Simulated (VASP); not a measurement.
# Vibrations of Te2Pd (Merenskyite): a test of the settings, part 2 of 2

How far do the zone-centre frequencies of Te2Pd (Merenskyite) depend on the numerical settings? The starting structure is a measured crystal structure from the Crystallography Open Database.

VASP 6.6.1.

Results so far: reference Eu 189.4 cm⁻¹; a 6×6×4 mesh Eu 190.3 cm⁻¹.

The database entry behind the starting cell has ideal inner coordinates that were not refined, so it need not match the best structure at ambient conditions.

### Step 4. Modes with a cutoff of 250 eV

Level of this step: LDA; plane waves and PAW (Te, Pd) (VASP).

Against step 2 the input has ENCUT = 250.

Input file INCAR:

```
SYSTEM = Te2Pd
PREC = Accurate
ENCUT = 250
EDIFF = 1E-08
NELM = 100
ISMEAR = 1
SIGMA = 0.15
LREAL = .FALSE.
ALGO = Normal
GGA = CA
NBANDS = 17
LORBIT = 11
LWAVE = .FALSE.
LCHARG = .FALSE.
KPAR = 2
IBRION = 8
ISIF = 2
```

Input file POSCAR:

```
Te2Pd
1.0
    4.0069624687      0.0000000000      0.0000000000
   -2.0034812343      3.4701312899      0.0000000000
    0.0000000000      0.0000000000      5.0550137744
Te Pd
2 1
Direct
    0.6666666667      0.3333333333      0.7328650485
    0.3333333333      0.6666666667      0.2671349515
    0.0000000000      0.0000000000      0.0000000000
```

Input file KPOINTS:

```
Automatic mesh
0
Gamma
10 10 8
0 0 0
```

PAW data sets: Te and Pd (LDA family, release 64).

On the command line:

```sh
$ mpirun -np 2 vasp_std
```

The log of the run:

```text
[... set-up lines as in an earlier step ...]
 entering main loop
       N       E                     dE             d eps       ncg     rms          rms(c)
DAV:   1     0.576425207733E+02    0.57643E+02   -0.60620E+03  3444   0.590E+02
DAV:   2    -0.133442705442E+02   -0.70987E+02   -0.69358E+02  4002   0.152E+02
DAV:   3    -0.155076970816E+02   -0.21634E+01   -0.21498E+01  3757   0.272E+01
DAV:   4    -0.155355523577E+02   -0.27855E-01   -0.27850E-01  4188   0.322E+00
[...]
DAV:  13    -0.152537385487E+02    0.19509E-06   -0.31844E-06  3652   0.147E-02    0.829E-03
DAV:  14    -0.152537384961E+02    0.52595E-07   -0.44874E-07  3580   0.633E-03    0.242E-03
DAV:  15    -0.152537385012E+02   -0.50227E-08   -0.26194E-08  3188   0.128E-03
   1 F= -.15253739E+02 E0= -.15253108E+02  d E =-.189275E-02
 Linear response reoptimize wavefunctions to high precision
DAV:   1    -0.152537384999E+02    0.12842E-08   -0.18632E-09  2416   0.339E-04
DAV:   2    -0.152537384999E+02    0.61391E-11   -0.23295E-10  1795   0.939E-05
 Linear response DOF=           4
 Linear response progress:
[...]
RMM:   9    -0.257037918833E+00    0.17104E-05   -0.22716E-08 13290   0.704E-04    0.565E-05
RMM:  10    -0.257037692826E+00    0.22601E-06   -0.77290E-08 13039   0.193E-04    0.171E-05
RMM:  11    -0.257037700169E+00   -0.73433E-08   -0.28737E-09 14018   0.104E-04    0.792E-06
 first order change of Fermi-energy  -0.47673E-04
 force on displaced ion       3 direction 1 :  -9.874   0.000   0.000
 Linear response progress:
  Degree of freedom:   4/  4
       N       E                     dE             d eps       ncg     rms          rms(c)
RMM:   1    -0.269022347124E+00   -0.26902E+00   -0.28107E-01  5326   0.341E+00
RMM:   2    -0.263783808421E+00    0.52385E-02   -0.63543E-03  4819   0.486E-01    0.158E-01
RMM:   3    -0.263900280970E+00   -0.11647E-03   -0.19744E-04  5209   0.942E-02    0.893E-02
RMM:   4    -0.264278507890E+00   -0.37823E-03   -0.30870E-04  5243   0.939E-02    0.162E-02
[...]
RMM:  12    -0.264212164720E+00   -0.10534E-07   -0.23497E-08  5803   0.783E-05    0.180E-06
RMM:  13    -0.264212176188E+00   -0.11468E-07   -0.76257E-09  5759   0.761E-05    0.631E-07
RMM:  14    -0.264212167542E+00    0.86458E-08   -0.90310E-09  4455   0.742E-05    0.329E-07
 first order change of Fermi-energy  -0.21042E-03
 force on displaced ion       3 direction 3 :  -0.000   0.000  -8.586
 Linear response finished
```

Run time: 6.2 min. Hardware: 2 MPI ranks of AMD EPYC 7R43, shared host; peak memory 0.76 GiB; 12 min of CPU time.

Parts of OUTCAR (step 4):

```text
  Total       -0.3452596     -0.3452596     -0.3606570     -0.0000000     -0.0000000      0.0000000
  in kB       -7.8699645     -7.8699645     -8.2209393     -0.0000000     -0.0000000      0.0000000
  external PRESSURE =      -7.9869561 kB  Pullay stress =       0.0000000 kB

 POSITION                                       TOTAL-FORCE (eV/Angst)
 -----------------------------------------------------------------------------------
      2.00348      1.15671      3.70464         0.000000     -0.000000     -0.003976
     -0.00000      2.31342      1.35037        -0.000000      0.000000      0.003976
      0.00000      0.00000      0.00000         0.000000      0.000000      0.000000
 -----------------------------------------------------------------------------------
    total drift:                               -0.000000     -0.000000     -0.000000

[... 1 part as in an earlier step ...]

[... 1 further part left out ...]
```

With a cutoff of 250 eV the modes are Eu 189.1, A2u 176.2, A1g 140.0, Eg 70.6 cm⁻¹; the largest shift is -0.3 cm⁻¹, in Eu, from the reference.

### Step 5. Modes with a 14×14×10 mesh

Against step 2 the input has a 14×14×10 mesh.

INCAR: that of step 4 with these lines changed.

```diff
@@ -2,3 +2,3 @@
 PREC = Accurate
-ENCUT = 250
+ENCUT = 450
 EDIFF = 1E-08
```

POSCAR is that of step 4.

Input file KPOINTS:

```
Automatic mesh
0
Gamma
14 14 10
0 0 0
```

On the command line:

```sh
$ mpirun -np 2 vasp_std
```

The log of the run:

```text
[... set-up lines as in an earlier step ...]
 entering main loop
       N       E                     dE             d eps       ncg     rms          rms(c)
DAV:   1     0.973846953356E+02    0.97385E+02   -0.85171E+03  7072   0.979E+02
DAV:   2    -0.114209480334E+02   -0.10881E+03   -0.10587E+03  8557   0.200E+02
DAV:   3    -0.154782566295E+02   -0.40573E+01   -0.40240E+01  8573   0.399E+01
DAV:   4    -0.155341651042E+02   -0.55908E-01   -0.55884E-01  9271   0.499E+00
[...]
DAV:  13    -0.152522180004E+02    0.27797E-06   -0.35586E-06  8030   0.160E-02    0.916E-03
DAV:  14    -0.152522179511E+02    0.49250E-07   -0.47265E-07  7794   0.664E-03    0.262E-03
DAV:  15    -0.152522179545E+02   -0.33865E-08   -0.31208E-08  7727   0.152E-03
   1 F= -.15252218E+02 E0= -.15251528E+02  d E =-.206929E-02
 Linear response reoptimize wavefunctions to high precision
DAV:   1    -0.152522179533E+02    0.12344E-08   -0.25158E-09  5756   0.458E-04
DAV:   2    -0.152522179533E+02    0.22737E-11   -0.25439E-10  3941   0.108E-04
 Linear response DOF=           4
 Linear response progress:
[...]
RMM:  11    -0.257389721750E+00   -0.46527E-07   -0.29471E-08 32180   0.953E-05    0.151E-05
RMM:  12    -0.257389853651E+00   -0.13190E-06   -0.19364E-08 32522   0.810E-05    0.173E-06
RMM:  13    -0.257389844142E+00    0.95094E-08   -0.26029E-08 32194   0.641E-05    0.507E-07
 first order change of Fermi-energy  -0.32684E-04
 force on displaced ion       3 direction 1 :  -9.885   0.000   0.000
 Linear response progress:
  Degree of freedom:   4/  4
       N       E                     dE             d eps       ncg     rms          rms(c)
RMM:   1    -0.268701213454E+00   -0.26870E+00   -0.27303E-01 12033   0.337E+00
RMM:   2    -0.264076416874E+00    0.46248E-02   -0.62294E-03 10632   0.514E-01    0.159E-01
RMM:   3    -0.264192669474E+00   -0.11625E-03   -0.19742E-04 11485   0.990E-02    0.926E-02
RMM:   4    -0.264613665505E+00   -0.42100E-03   -0.33353E-04 11681   0.996E-02    0.160E-02
[...]
RMM:  12    -0.264530636018E+00    0.31195E-07   -0.73430E-08 12760   0.827E-05    0.568E-06
RMM:  13    -0.264530661177E+00   -0.25159E-07   -0.80392E-08 12248   0.726E-05    0.148E-06
RMM:  14    -0.264530660994E+00    0.18239E-09   -0.70807E-08 11222   0.655E-05    0.692E-07
 first order change of Fermi-energy  -0.26787E-03
 force on displaced ion       3 direction 3 :   0.000  -0.000  -8.528
 Linear response finished
```

It took 21 min on 2 MPI ranks; peak memory 3.5 GiB.

From OUTCAR (step 5):

```text
  Total        0.0131478      0.0131478     -0.0482855      0.0000000      0.0000000      0.0000000
  in kB        0.2996966      0.2996966     -1.1006368      0.0000000      0.0000000      0.0000000
  external PRESSURE =      -0.1670812 kB  Pullay stress =       0.0000000 kB

 POSITION                                       TOTAL-FORCE (eV/Angst)
 -----------------------------------------------------------------------------------
      2.00348      1.15671      3.70464         0.000000      0.000000     -0.001711
     -0.00000      2.31342      1.35037        -0.000000     -0.000000      0.001711
      0.00000      0.00000      0.00000         0.000000      0.000000      0.000000
 -----------------------------------------------------------------------------------
    total drift:                                0.000000     -0.000000      0.000000

[... 1 part as in an earlier step ...]

[... 1 further part left out ...]
```

With a 14×14×10 mesh the modes are Eu 189.2, A2u 175.8, A1g 138.0, Eg 76.7 cm⁻¹; the largest shift is +6.0 cm⁻¹, in Eg, from the reference.

### Step 6. Modes with finite displacements

Against step 2 the input has IBRION = 6, NFREE = 2 and POTIM = 0.015 (also changed: NSW).

INCAR: that of step 5 with these lines changed.

```diff
@@ -15,3 +15,6 @@
 KPAR = 2
-IBRION = 8
+IBRION = 6
+NFREE = 2
+POTIM = 0.015
+NSW = 1
 ISIF = 2
```

POSCAR is that of step 5.

Input file KPOINTS:

```
Automatic mesh
0
Gamma
10 10 8
0 0 0
```

On the command line:

```sh
$ mpirun -np 2 vasp_std
```

The log of the run:

```text
[... set-up lines as in an earlier step ...]
 entering main loop
       N       E                     dE             d eps       ncg     rms          rms(c)
[... 15 cycles as in an earlier step ...]
   1 F= -.15253748E+02 E0= -.15253119E+02  d E =-.188657E-02
[... from here on, the cycles between the ionic steps are left out ...]
   2 F= -.15253338E+02 E0= -.15252735E+02  d E =-.180969E-02
   3 F= -.15253338E+02 E0= -.15252735E+02  d E =-.180969E-02
   4 F= -.15252984E+02 E0= -.15252389E+02  d E =-.178486E-02
   5 F= -.15252997E+02 E0= -.15252315E+02  d E =-.204427E-02
   6 F= -.15252634E+02 E0= -.15252004E+02  d E =-.188974E-02
   7 F= -.15252634E+02 E0= -.15252004E+02  d E =-.188974E-02
   8 F= -.15252786E+02 E0= -.15252157E+02  d E =-.188525E-02
   9 F= -.15252786E+02 E0= -.15252157E+02  d E =-.188524E-02
 Finite differences progress:
  Degree of freedom:   4/  4
  Displacement:        2/  2
  Total:               8/  8
```

Run time: 8.9 min. Hardware: 2 MPI ranks; peak memory 1.2 GiB; 18 min of CPU time.

OUTCAR, selected parts (step 6):

```text
  Total        0.0011372      0.0011372     -0.0017714      0.0000000      0.0000000      0.0000000
  in kB        0.0259225      0.0259225     -0.0403782      0.0000000      0.0000000      0.0000000
  external PRESSURE =       0.0038223 kB  Pullay stress =       0.0000000 kB

 POSITION                                       TOTAL-FORCE (eV/Angst)
 -----------------------------------------------------------------------------------
      2.00348      1.15671      3.70464        -0.000000      0.000000     -0.065058
     -0.00000      2.31342      1.35037         0.000000     -0.000000     -0.063378
      0.00000      0.00000     -0.01500        -0.000000      0.000000      0.128436
 -----------------------------------------------------------------------------------
    total drift:                               -0.000000      0.000000     -0.000120

  FREE ENERGIE OF THE ION-ELECTRON SYSTEM (eV)
  ---------------------------------------------------
  free  energy   TOTEN  =       -15.2527855888 eV

  energy  without entropy=      -15.2509003459  energy(sigma->0) =      -15.25215717

[... 2 parts as in an earlier step ...]

[... 1 further part left out ...]
[key lines of the parts left out:]
E-fermi :   8.6302
```

The last energy, forces and stress in OUTCAR belong to the last displaced cell, not to that of POSCAR.

With finite displacements the modes are Eu 189.4, A2u 176.1, A1g 139.9, Eg 70.9 cm⁻¹; the largest shift is +0.2 cm⁻¹, in Eg, from the reference.

### Step 7. The runs compared

| run | Eu | A2u | A1g | Eg | method | core minutes |
| --- | --- | --- | --- | --- | --- | --- |
| reference | 189.4 | 176.1 | 140.0 | 70.7 | perturbation theory | 20.1 |
| a 6×6×4 mesh | 190.3 | 173.9 | 132.0 | 65.3 | perturbation theory | 5.23 |
| a cutoff of 250 eV | 189.1 | 176.2 | 140.0 | 70.6 | perturbation theory | 12.4 |
| a 14×14×10 mesh | 189.2 | 175.8 | 138.0 | 76.7 | perturbation theory | 42.1 |
| finite displacements | 189.4 | 176.1 | 139.9 | 70.9 | finite displacements | 17.8 |

Modes are in cm⁻¹, degenerate ones as one, matched between runs by symmetry and order. A number in brackets counts the listed modes of one symmetry from the lowest. The symmetry labels come from an automatic analysis and can be wrong where levels nearly coincide. Core minutes are wall time times ranks of the run shown, on a shared host.

### Step 8. Results

| Property | Result |
| --- | --- |
| Eu, reference | 189.4 cm⁻¹ |
| Eg, reference | 70.7 cm⁻¹ |
| Eu, a 6×6×4 mesh | 190.3 cm⁻¹ |
| Eg, a 6×6×4 mesh | 65.3 cm⁻¹ |
| Eu, a cutoff of 250 eV | 189.1 cm⁻¹ |
| Eg, a cutoff of 250 eV | 70.6 cm⁻¹ |
| Eu, a 14×14×10 mesh | 189.2 cm⁻¹ |
| Eg, a 14×14×10 mesh | 76.7 cm⁻¹ |
| Eu, finite displacements | 189.4 cm⁻¹ |
| Eg, finite displacements | 70.9 cm⁻¹ |

The largest change comes with a 6×6×4 mesh: -8.0 cm⁻¹ in A1g. On finer settings the modes change by up to +6.0 cm⁻¹ in Eg with a 14×14×10 mesh. So the reference isn't converged for Eg. These runs have no gap; if the crystal is a semiconductor, they miss the splitting of its polar modes and hang more on mesh and smearing. Other changes move the modes by more: -8.0 cm⁻¹ in A1g with a 6×6×4 mesh. Further runs on this material are not shown.

[Lines on the potential files, build, host, timing and source positions are cut from VASP's logs without a mark.]

[Logs are printed without paths, hosts, clocks, repeated set-up lines and the standing remarks that a program may print on its own settings, such as how far it seeks lower states.]

[Hosts, paths, dates, database ids (printed as entryN), source tags and the programs' standing remarks are cut or masked in the printed files.]
